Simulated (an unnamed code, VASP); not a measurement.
**Cross-check of CaS between VASP and the unnamed code**

Wanted: the spread between two codes on one cell, functional and k mesh. The cell comes out of the VASP series on this material, whose earlier steps may have relaxed, scaled or displaced it; both programs get it as it stands.

Calculated with the unnamed code; plane waves, with VASP 6.6.1 beside it; band structure at PBE, single point at PBE and band structure at PBE, spin-orbit coupling.

## 1. The starting structure

Symmetry: Fm-3m, No. 225, cubic system. The conventional cell has a = 5.686 Å, b = 5.686 Å, c = 5.686 Å, α = 90.00°, β = 90.00°, γ = 90.00°. Nearest to Ca lie 6 S at 2.84 Å. S has 6 Ca at 2.84 Å nearest. Farther neighbours and most contacts between anions are not listed.

## 2. The unnamed code: band structure, PBE

The unnamed code runs on its default PAW (the set named soft_2) files.

The same path points are solved in both programs, so levels can be compared one by one.

The input, input.yaml:

```yaml
crystal:
  lattice:
    - [0.0, 2.843, 2.843]
    - [2.843, 0.0, 2.843]
    - [2.843, 2.843, 0.0]
  atoms:
    - { symbol: Ca, position: [0.0, 0.0, 0.0] }
    - { symbol: S, position: [0.5, 0.5, 0.5] }
hamiltonian:
  xc: pbe
  pseudopotentials: { kind: paw }
kpoints:
  mp_grid: { grid: [12, 12, 12] }
  band_path:
    path:
      - [0.0, 0.0, 0.0]
      - [0.17391, 0.0, 0.17391]
      - [0.34783, 0.0, 0.34783]
      - [0.5, 0.0, 0.5]
      - [0.5, 0.08696, 0.58696]
      - [0.5, 0.18478, 0.68478]
      - [0.49457, 0.25543, 0.75]
      - [0.45109, 0.29891, 0.75]
      - [0.40761, 0.34239, 0.75]
      - [0.34239, 0.34239, 0.68478]
      - [0.21196, 0.21196, 0.42391]
      - [0.08152, 0.08152, 0.16304]
      - [0.04348, 0.04348, 0.04348]
      - [0.23913, 0.23913, 0.23913]
      - [0.41304, 0.41304, 0.41304]
      - [0.5163, 0.46739, 0.5163]
      - [0.55978, 0.38043, 0.55978]
      - [0.6087, 0.28261, 0.6087]
      - [0.60326, 0.25, 0.64674]
      - [0.55978, 0.25, 0.69022]
      - [0.5163, 0.25, 0.7337]
      - [0.5, 0.30435, 0.69565]
      - [0.5, 0.3913, 0.6087]
      - [0.5, 0.47826, 0.52174]
      - [0.47283, 0.47283, 0.55435]
      - [0.42391, 0.42391, 0.65217]
      - [0.38043, 0.38043, 0.73913]
      - [0.59239, 0.18478, 0.59239]
      - [0.54891, 0.09783, 0.54891]
      - [0.5, 0.0, 0.5]
    npoints: 1
scf:
  occupations: { method: gaussian, width: 0.02 }
  n_extra_bands: 7
output:
  forces: true
  stress: true
  eigenvalues: true
```

The run is started by

```
$ dft run input.yaml --threads 2 --pin off --max-ram 4608MiB --backend cpu --events-out ev --progress --plain --runs-dir out
```

Numbers of over 12 decimals in the logs are rounded to 6 here.

The log of the run:

```text
scf.n_extra_bands = 7 over 8 filled bands (N_el = 16.0): the run solves 15 bands
Engine: dft, x86_64-unknown-linux-gnu
Pseudopotentials: kind: paw
Pseudopotential: Ca, paw, valence charge 10, recommended cutoff 420 eV (normal), Ca.paw
Pseudopotential: S, paw, valence charge 6, recommended cutoff 420 eV (normal), S.paw
Functional definition: PBE
  parameter kappa = 0.804
  parameter beta = 0.066725
  exchange = pbe_x(kappa = kappa, mu = beta*pi^2/3)
  correlation = pbe_c(beta = beta)
Crystal: 2 atoms, lattice volume = 45.958 Å³
Basis set: ecut = 420 eV, 893 PW (Γ), exchange–correlation on 54×54×54 points (8 copies of the dense FFT grid, shifted against one another)
Bands: 15, of which v1, the nominal top of the filled ones, is band 8 counted from 1 (7 counted from 0)
Symmetry: 48 space group operations
Space group: Fm-3m (ITA 225), of the structure as read, at distance tolerance 3.6e-5 Å
k-points: 72 of 1728
Non-local potential: Ca, projectors of the file, l = 0: 3, l = 1: 2, l = 2: 2
Non-local potential: S, projectors of the file, l = 0: 2, l = 1: 2, l = 2: 2
PAW form: soft (Blöchl's): semilocal exchange-correlation on the pseudo side does not see the compensation charge
PAW one-centre angular grid: Ca, 110 points (default); XC on 64 Gauss nodes
PAW one-centre angular grid: S, 110 points (default); XC on 64 Gauss nodes
Initial density: superposition of atomic densities (neutral atoms: chi_scale 0, normalization atom), corrected by the library's trained network
Initial wavefunctions: pseudopotential atomic-orbital guess
Functional: x = pbe(κ = 0.804, μ = 0.219515), c = pbe(β = 0.066725)
SCF iter   1: F=—  HF=-2723.260612 eV  |F-HF|=—  |Δ(HF+E_count)|=         —  Δρ=3.88e-4  dr2=5.33e-5  ethr=1.77e-3  ⟨swp⟩=7.2  Hψ=7228  notcnv=0  defer=3
preconditioner: auto → none  [insulator: Δε(μ)=2.346 eV  Ē_g=17.419 eV  σ=0.020 eV  W_gap=1.00  n_scr=14 (ndim 8)  ℏωp=20.5 eV  f_vac=0.000  D(μ)=0.00/eV (n_scr^D=0)  ε∞_Penn≈2.4]
SCF iter   2: F=—  HF=-2723.260599 eV  |F-HF|=—  |Δ(HF+E_count)|=   1.28e-5  Δρ=4.72e-4  dr2=1.91e-4  ethr=3.33e-7  ⟨swp⟩=3.0  Hψ=2656  notcnv=0  defer=81
SCF iter   3: F=—  HF=-2723.260561 eV  |F-HF|=—  |Δ(HF+E_count)|=   3.77e-5  Δρ=2.35e-4  dr2=4.38e-5  ethr=3.33e-7  ⟨swp⟩=2.0  Hψ=1216  notcnv=0  defer=81
SCF iter   4: F=—  HF=-2723.260571 eV  |F-HF|=—  |Δ(HF+E_count)|=   9.41e-6  Δρ=5.01e-5  dr2=1.77e-6  ethr=2.74e-7  ⟨swp⟩=2.9  Hψ=1477  notcnv=0  defer=81
SCF iter   5: F=—  HF=-2723.260571 eV  |F-HF|=—  |Δ(HF+E_count)|=   1.77e-7  Δρ=2.67e-5  dr2=6.17e-7  ethr=1.11e-8  ⟨swp⟩=1.7  Hψ=1116  notcnv=0  defer=81
SCF iter   6: F=—  HF=-2723.260571 eV  |F-HF|=—  |Δ(HF+E_count)|=   1.45e-7  Δρ=1.36e-5  dr2=1.66e-7  ethr=3.85e-9  ⟨swp⟩=1.4  Hψ=1048  notcnv=0  defer=81
SCF iter   7: F=-2723.260571 eV  HF=-2723.260571 eV  |F-HF|=1.67e-8  |Δ(HF+E_count)|=   5.13e-8  Δρ=4.67e-6  dr2=1.95e-8  ethr=6.25e-10  ⟨swp⟩=7.6  Hψ=4376  notcnv=0
SCF 1 converged in 7 iterations: F = -2723.260571 eV  dr2 = 1.95e-8
  greatest PAW one-centre occupation: 0.995 electrons in one spin orbital (limit 2), on the Ca atom at site 0 (counted from 0), in its partial waves of l = 0
NSCF: frozen V_eff on 30 k-points
SCF converged after 7 iterations
Free energy (F): -2723.260571 eV
Harris-Foulkes:  -2723.260571 eV  (|F-HF|=1.67e-8)
Internal energy: -2723.260571 eV  (E = F + TS)
E sigma→0 (E₀):  -2723.260571 eV
Fermi energy:    7.193705 eV
--- Per-component energies (eV) ---
  E_band       = -133.793469
  E_kinetic    = 386.703958
  E_local      = -821.691239  (includes V_loc(G=0)·N_el)
  E_nonlocal   = 91.689068
  E_hartree    = 269.947909
  E_xc         = -236.099378
  E_vxc        = -260.926105  (∫ρ·V_xc dr)
  E_paw        = -1458.676792  (= ΣΔE_a)
  E_vpaw       = -69.466045  (= ΣTr[D̂ρ^β])
  E_aug_tail   = -0.000004  (compensation charges beyond the density's cutoff)
  E_ewald      = -955.134092
  E_smearing   = -0.000000  (= −TS)
  E_closure    = -0.000000  (closes the sum)
  Σ components = -2723.260571   (vs F -2723.260571, Δ=0.00e0)
--- Forces (eV/Å), atoms counted from 1 ---
  atom   1  Ca    -0.00000000     0.00000000     0.00000000
  atom   2  S      0.00000000    -0.00000000    -0.00000000
  max |Σ_I F_I| component: 3.09e-30 eV/Å
--- Stress (GPa, compression-positive) ---
        0.794694      -0.000000      -0.000000
        0.000000       0.794694      -0.000000
       -0.000000      -0.000000       0.794694
  P = ⅓ Tr σ = 0.7947 GPa (7.947 kbar)
--- Band table (eV; the first three rows and the last of 72) ---
  k-point 0: bands = [... 4 lower, -5.3175, 6.0179, 6.0179, 6.0179, 10.1815, 10.1815, 10.1815, 10.2021, ... 3 higher]
  k-point 1: bands = [... 4 lower, -5.2682, 5.6923, 5.9104, 5.9104, 10.1786, 10.2878, 10.2878, 10.5753, ... 3 higher]
  k-point 2: bands = [... 4 lower, -5.1306, 4.9723, 5.6493, 5.6493, 10.1964, 10.5715, 10.5715, 11.4275, ... 3 higher]
  k-point 71: bands = [... 4 lower, -4.5725, 4.2301, 4.2301, 4.4634, 10.8474, 10.8474, 12.0245, 12.4591, ... 3 higher]
```

Run time: 1.4 s. Hardware: 2 threads of Intel Xeon Platinum 8488C (Sapphire Rapids), shared host; peak memory 0.36 GiB; 2.4 s of CPU time.

In the SCF lines HF is the Harris–Foulkes energy and dr2 the Hartree energy of the density residual, in eV; the loop may stop once dr2 is under the threshold and the program's other checks hold. Hψ counts applications of the Hamiltonian.

## 3. VASP: band structure, PBE

The same cell, functional, mesh and smearing now go to VASP, with its own data sets and cutoff.

Lines of VASP's logs that name or quote its potential files are left out.

The input, INCAR:

```
SYSTEM = CaS
PREC = Accurate
ENCUT = 400
EDIFF = 1E-06
NELM = 100
ISMEAR = 0
SIGMA = 0.02
LREAL = .FALSE.
ALGO = Normal
GGA = PE
NBANDS = 20
LORBIT = 11
LWAVE = .FALSE.
LCHARG = .FALSE.
KPAR = 4
ISIF = 2
```

The input, POSCAR:

```
CaS
1.0
    0.0000000000      2.8430000000      2.8430000000
    2.8430000000      0.0000000000      2.8430000000
    2.8430000000      2.8430000000      0.0000000000
Ca S
1 1
Direct
    0.0000000000      0.0000000000      0.0000000000
    0.5000000000      0.5000000000      0.5000000000
```

The input, KPOINTS:

```
Automatic mesh
0
Gamma
12 12 12
0 0 0
```

The input, KPOINTS_OPT:

```
Line mode
24
Line-mode
Reciprocal
  0.00000000   0.00000000   0.00000000 GAMMA
  0.50000000   0.00000000   0.50000000 X

  0.50000000   0.00000000   0.50000000 X
  0.50000000   0.25000000   0.75000000 W

  0.50000000   0.25000000   0.75000000 W
  0.37500000   0.37500000   0.75000000 K

  0.37500000   0.37500000   0.75000000 K
  0.00000000   0.00000000   0.00000000 GAMMA

  0.00000000   0.00000000   0.00000000 GAMMA
  0.50000000   0.50000000   0.50000000 L

  0.50000000   0.50000000   0.50000000 L
  0.62500000   0.25000000   0.62500000 U

  0.62500000   0.25000000   0.62500000 U
  0.50000000   0.25000000   0.75000000 W

  0.50000000   0.25000000   0.75000000 W
  0.50000000   0.50000000   0.50000000 L

  0.50000000   0.50000000   0.50000000 L
  0.37500000   0.37500000   0.75000000 K

  0.62500000   0.25000000   0.62500000 U
  0.50000000   0.00000000   0.50000000 X
```

PAW data sets: Ca_sv and S (PBE family, release 64).

The run is started by

```
$ mpirun -np 4 vasp_std
```

The log of the run:

```text
[banner, memory and clock lines left out]
running    4 mpi-ranks, on    1 nodes
 distrk:  each k-point on    1 cores,    4 groups
 distr:  one band on    1 cores,    1 groups

 POSCAR found type information on POSCAR CaS
 POSCAR found :  2 types and       2 ions
 LDA part: xc-table for (Slater+PW92), standard interpolation
 POSCAR, INCAR and KPOINTS ok, starting setup
 FFT: planning ... GRIDC
 FFT: planning ... GRID_SOFT
 FFT: planning ... GRID
 WAVECAR not read
 entering main loop
       N       E                     dE             d eps       ncg     rms          rms(c)
DAV:   1     0.100486279493E+03    0.10049E+03   -0.62400E+03  2888   0.617E+02
DAV:   2    -0.637193234480E+01   -0.10686E+03   -0.10097E+03  3308   0.189E+02
DAV:   3    -0.104607891661E+02   -0.40889E+01   -0.40457E+01  3660   0.355E+01
DAV:   4    -0.106173083305E+02   -0.15652E+00   -0.15627E+00  4096   0.594E+00
DAV:   5    -0.106180813687E+02   -0.77304E-03   -0.77302E-03  3556   0.462E-01    0.505E+00
DAV:   6    -0.103634571906E+02    0.25462E+00   -0.22937E-01  3420   0.241E+00    0.332E+00
DAV:   7    -0.103557718279E+02    0.76854E-02   -0.85773E-02  3804   0.155E+00    0.183E+00
DAV:   8    -0.103625935867E+02   -0.68218E-02   -0.16456E-02  3308   0.887E-01    0.461E-01
DAV:   9    -0.103620174088E+02    0.57618E-03   -0.67734E-04  3240   0.255E-01    0.721E-02
DAV:  10    -0.103622661127E+02   -0.24870E-03   -0.17951E-04  3564   0.804E-02    0.216E-02
DAV:  11    -0.103623031498E+02   -0.37037E-04   -0.45358E-05  3216   0.385E-02    0.234E-02
DAV:  12    -0.103623036781E+02   -0.52837E-06   -0.31305E-06  3268   0.108E-02
   1 F= -.10362304E+02 E0= -.10362304E+02  d E =-.811707E-29
 Start KPOINTS_OPT (optional k-point list driver)
k-point batch [1-72\240]
       N       E                     dE             ncg
DAV:   1    -0.540266073268E+04   -0.37240E+05     2880
DAV:   2    -0.130376970706E+05   -0.76350E+04     3408
DAV:   3    -0.133145130583E+05   -0.27682E+03     3664
DAV:   4    -0.133234561743E+05   -0.89431E+01     4028
DAV:   5    -0.133235060486E+05   -0.49874E-01     3576
DAV:   6    -0.133235068003E+05   -0.75169E-03     4020
DAV:   7    -0.133235068144E+05   -0.14084E-04     3120
DAV:   8    -0.133235068152E+05   -0.84582E-06     2084
[...]
k-point batch [217-240\240]
       N       E                     dE             ncg
DAV:   1     0.205662249571E+05   -0.13919E+05      960
DAV:   2     0.181195277752E+05   -0.24467E+04     1176
DAV:   3     0.180291145482E+05   -0.90413E+02     1252
DAV:   4     0.180258506969E+05   -0.32639E+01     1268
DAV:   5     0.180258395919E+05   -0.11105E-01     1240
DAV:   6     0.180258394037E+05   -0.18826E-03     1288
DAV:   7     0.180258394030E+05   -0.69301E-06     1032
```

Hardware: 4 MPI ranks of AMD EPYC 9R45 (Zen 5), shared host.

From OUTCAR (step 3):

```text
ion  position               nearest neighbor table
   1  0.000  0.000  0.000-   2 2.84   2 2.84   2 2.84   2 2.84   2 2.84   2 2.84
   2  0.500  0.500  0.500-   1 2.84   1 2.84   1 2.84   1 2.84   1 2.84   1 2.84

  LATTYP: Found a face centered cubic cell.
 ALAT       =     5.6860000000

 Subroutine GETGRP returns: Found 48 space group operations
 (whereof 48 operations were pure point group operations)

The static configuration has the point symmetry O_h .

 Found     72 irreducible k-points:

   k-points           NKPTS =     72   k-points in BZ     NKDIM =     72   number of bands    NBANDS=     20

   dimension x,y,z NGX =    28 NGY =   28 NGZ =   28
   dimension x,y,z NGXF=    56 NGYF=   56 NGZF=   56

   ENCUT  =  400.0 eV  29.40 Ry    5.42 a.u.   6.56  6.56  6.56*2*pi/ulx,y,z

   NELECT =      16.0000    total number of electrons

 k-points in reciprocal lattice and weights: Automatic mesh
   0.00000000  0.00000000  0.00000000       0.001
   0.08333333  0.00000000  0.00000000       0.005
   0.16666667  0.00000000  0.00000000       0.005
   0.25000000  0.00000000  0.00000000       0.005
   0.33333333  0.00000000  0.00000000       0.005
   0.41666667  0.00000000  0.00000000       0.005
   0.50000000  0.00000000  0.00000000       0.002
   0.08333333  0.08333333  0.00000000       0.003
   0.16666667  0.08333333  0.00000000       0.014
[...]
-0.33333333  0.50000000  0.16666667       0.007
  -0.25000000  0.50000000  0.25000000       0.003

 average (electrostatic) potential at core
       1 -45.2730       2 -86.7578

 E-fermi :   2.9124

 k-point     1 :       0.0000    0.0000    0.0000
  band No.  band energies     occupation
    ...
      4     -17.3992      2.00000
      5      -8.5795      2.00000
      6       2.7626      2.00000
      7       2.7626      2.00000
      8       2.7626      2.00000
      9       6.9259      0.00000
     10       6.9259      0.00000
     11       6.9259      0.00000
     12       6.9383      0.00000
     13       7.5254      0.00000
    ...

 k-point     2 :       0.0833    0.0000    0.0000
  band No.  band energies     occupation
    ...
      4     -17.4001      2.00000
      5      -8.5300      2.00000
      6       2.4362      2.00000
      7       2.6544      2.00000
      8       2.6544      2.00000
      9       6.9220      0.00000
     10       7.0326      0.00000
     11       7.0326      0.00000
     12       7.3131      0.00000
     13       7.7123      0.00000
    ...

 k-point     3 :       0.1667    0.0000    0.0000
  band No.  band energies     occupation
    ...
      4     -17.4025      2.00000
      5      -8.3915      2.00000
      6       1.7147      2.00000
      7       2.3920      2.00000
      8       2.3920      2.00000
      9       6.9403      0.00000
     10       7.3175      0.00000
     11       7.3175      0.00000
     12       8.1660      0.00000
     13       8.2315      0.00000
    ...

  Total        0.2752586      0.2752586      0.2752586      0.0000000     -0.0000000      0.0000000
  in kB        9.5960155      9.5960155      9.5960155      0.0000000     -0.0000000      0.0000000
  external PRESSURE =       9.5960155 kB  Pullay stress =       0.0000000 kB

  energy-cutoff  :      400.00
  volume of cell :       45.96
      direct lattice vectors                 reciprocal lattice vectors
     0.000000000  2.843000000  2.843000000    -0.175870559  0.175870559  0.175870559
     2.843000000  0.000000000  2.843000000     0.175870559 -0.175870559  0.175870559
     2.843000000  2.843000000  0.000000000     0.175870559  0.175870559 -0.175870559

 POSITION                                       TOTAL-FORCE (eV/Angst)
 -----------------------------------------------------------------------------------
      0.00000      0.00000      0.00000        -0.000000     -0.000000     -0.000000
      2.84300      2.84300      2.84300         0.000000      0.000000      0.000000
 -----------------------------------------------------------------------------------
    total drift:                                0.000000      0.000000      0.000000

  FREE ENERGIE OF THE ION-ELECTRON SYSTEM (eV)
  ---------------------------------------------------
  free  energy   TOTEN  =       -10.3623036781 eV

  energy  without entropy=      -10.3623036781  energy(sigma->0) =      -10.36230368

 total charge
# of ion       s       p       d       tot
------------------------------------------
    1        2.032   5.858   0.244   8.133
    2        1.314   2.476   0.000   3.790
--------------------------------------------------
tot          3.346   8.334   0.244  11.924

[... 3 further parts left out ...]
```

The run ends at a pressure of 0.96 GPa.

## 4. Comparison

Known differences besides the PAW data sets themselves: the cutoff is 420 eV in the unnamed code and 400 eV in VASP; VASP leaves aspherical gradient terms in its spheres out (LASPH is not set), the unnamed code keeps them. Total energies have different zeros and are not compared.

The two programs side by side:

| quantity | unnamed code | VASP | difference |
| --- | --- | --- | --- |
| pressure (GPa) | 0.79 | 0.96 | -0.16 |
| gap over the path points (eV) | 2.352 | 2.346 | +0.006 |

Levels at points of the path, from each program's valence-band top (eV; 3 filled, then empty):

| k (reciprocal lattice) | unnamed code | VASP |
| --- | --- | --- |
| 0.000 0.000 0.000 | 0.00 0.00 0.00 4.16 4.16 4.16 | 0.00 0.00 0.00 4.16 4.16 4.16 |
| 0.174 0.000 0.174 | -1.39 -0.34 -0.34 3.54 4.82 4.96 | -1.39 -0.34 -0.34 3.53 4.82 4.97 |
| 0.348 0.000 0.348 | -2.30 -0.71 -0.71 2.65 5.41 5.77 | -2.30 -0.71 -0.71 2.64 5.42 5.77 |
| 0.500 0.000 0.500 | -2.29 -0.81 -0.81 2.35 5.60 6.04 | -2.29 -0.81 -0.81 2.35 5.62 6.04 |
| 0.500 0.087 0.587 | -2.23 -1.03 -1.02 2.77 5.76 6.48 | -2.23 -1.03 -1.02 2.77 5.76 6.49 |
| 0.500 0.185 0.685 | -2.02 -1.50 -1.45 3.91 5.70 5.94 | -2.02 -1.50 -1.45 3.91 5.71 5.95 |
| 0.495 0.255 0.750 | -1.81 -1.77 -1.55 4.75 4.91 6.01 | -1.81 -1.77 -1.55 4.75 4.91 6.02 |
| 0.451 0.299 0.750 | -1.95 -1.80 -1.32 4.18 5.51 6.11 | -1.95 -1.80 -1.33 4.18 5.52 6.11 |
| 0.408 0.342 0.750 | -2.03 -1.86 -1.09 3.78 6.05 6.35 | -2.03 -1.86 -1.09 3.78 6.06 6.36 |
| 0.342 0.342 0.685 | -2.18 -1.90 -1.09 4.26 6.04 6.23 | -2.18 -1.90 -1.09 4.26 6.04 6.24 |

Among the levels compared (up to four filled and three empty ones at each point), filled levels agree within 6 meV and empty ones within 12 meV.

## 5. The unnamed code: single point, PBE

With cell and atoms fixed, the geometry can't cause a difference; cores, projectors, grids and the points listed under the comparison can.

The cell comes out of the VASP series on this material, whose earlier steps may have relaxed, scaled or displaced it; both programs get it as it stands.

input.yaml, the sections that differ from step 2:

```yaml
kpoints:
  mp_grid: { grid: [8, 8, 8] }
scf:
  occupations: { method: gaussian, width: 0.02 }
  n_extra_bands: 4
# crystal, hamiltonian, output: as in step 2
```

The run is started by

```
$ dft run input.yaml --threads 2 --pin off --max-ram 4608MiB --backend cpu --events-out ev --progress --plain --runs-dir out
```

The log of the run:

```text
[...]
Crystal: 2 atoms, lattice volume = 45.958 Å³
Basis set: ecut = 420 eV, 893 PW (Γ), exchange–correlation on 54×54×54 points (8 copies of the dense FFT grid, shifted against one another)
Bands: 12, of which v1, the nominal top of the filled ones, is band 8 counted from 1 (7 counted from 0)
Symmetry: 48 space group operations
[...]
k-points: 29 of 512
[...]
--- Band table (eV; the first three rows and the last of 29) ---
  k-point 0: bands = [... 4 lower, -5.3174, 6.0179, 6.0179, 6.0179, 10.1815, 10.1815, 10.1815, 10.2021]
  k-point 1: bands = [... 4 lower, -5.2090, 5.3567, 5.7919, 5.7919, 10.1804, 10.4106, 10.4106, 10.9703]
  k-point 2: bands = [... 4 lower, -4.9339, 4.1895, 5.3470, 5.3470, 10.3071, 10.9919, 10.9919, 12.2031]
  k-point 28: bands = [... 4 lower, -4.5724, 4.2302, 4.2302, 4.4634, 10.8474, 10.8474, 12.0245, 12.4591]
[key lines of the parts left out:]
SCF converged after 6 iterations
Free energy (F): -2723.260535 eV
Fermi energy:    7.193750 eV
P = ⅓ Tr σ = 0.7954 GPa (7.954 kbar)
```

Run time: 0.54 s. Hardware: 2 threads; peak memory 0.32 GiB.

The run ends at a pressure of 0.80 GPa.

(Part 1 of 2 ends here.)

[Lines on the potential files, build, host, timing and source positions are cut from VASP's logs without a mark.]

[Logs are printed without paths, hosts, clocks, repeated set-up lines and the standing remarks that a program may print on its own settings, such as how far it seeks lower states.]

[Hosts, paths, dates, database ids (printed as entryN), source tags and the programs' standing remarks are cut or masked in the printed files.]
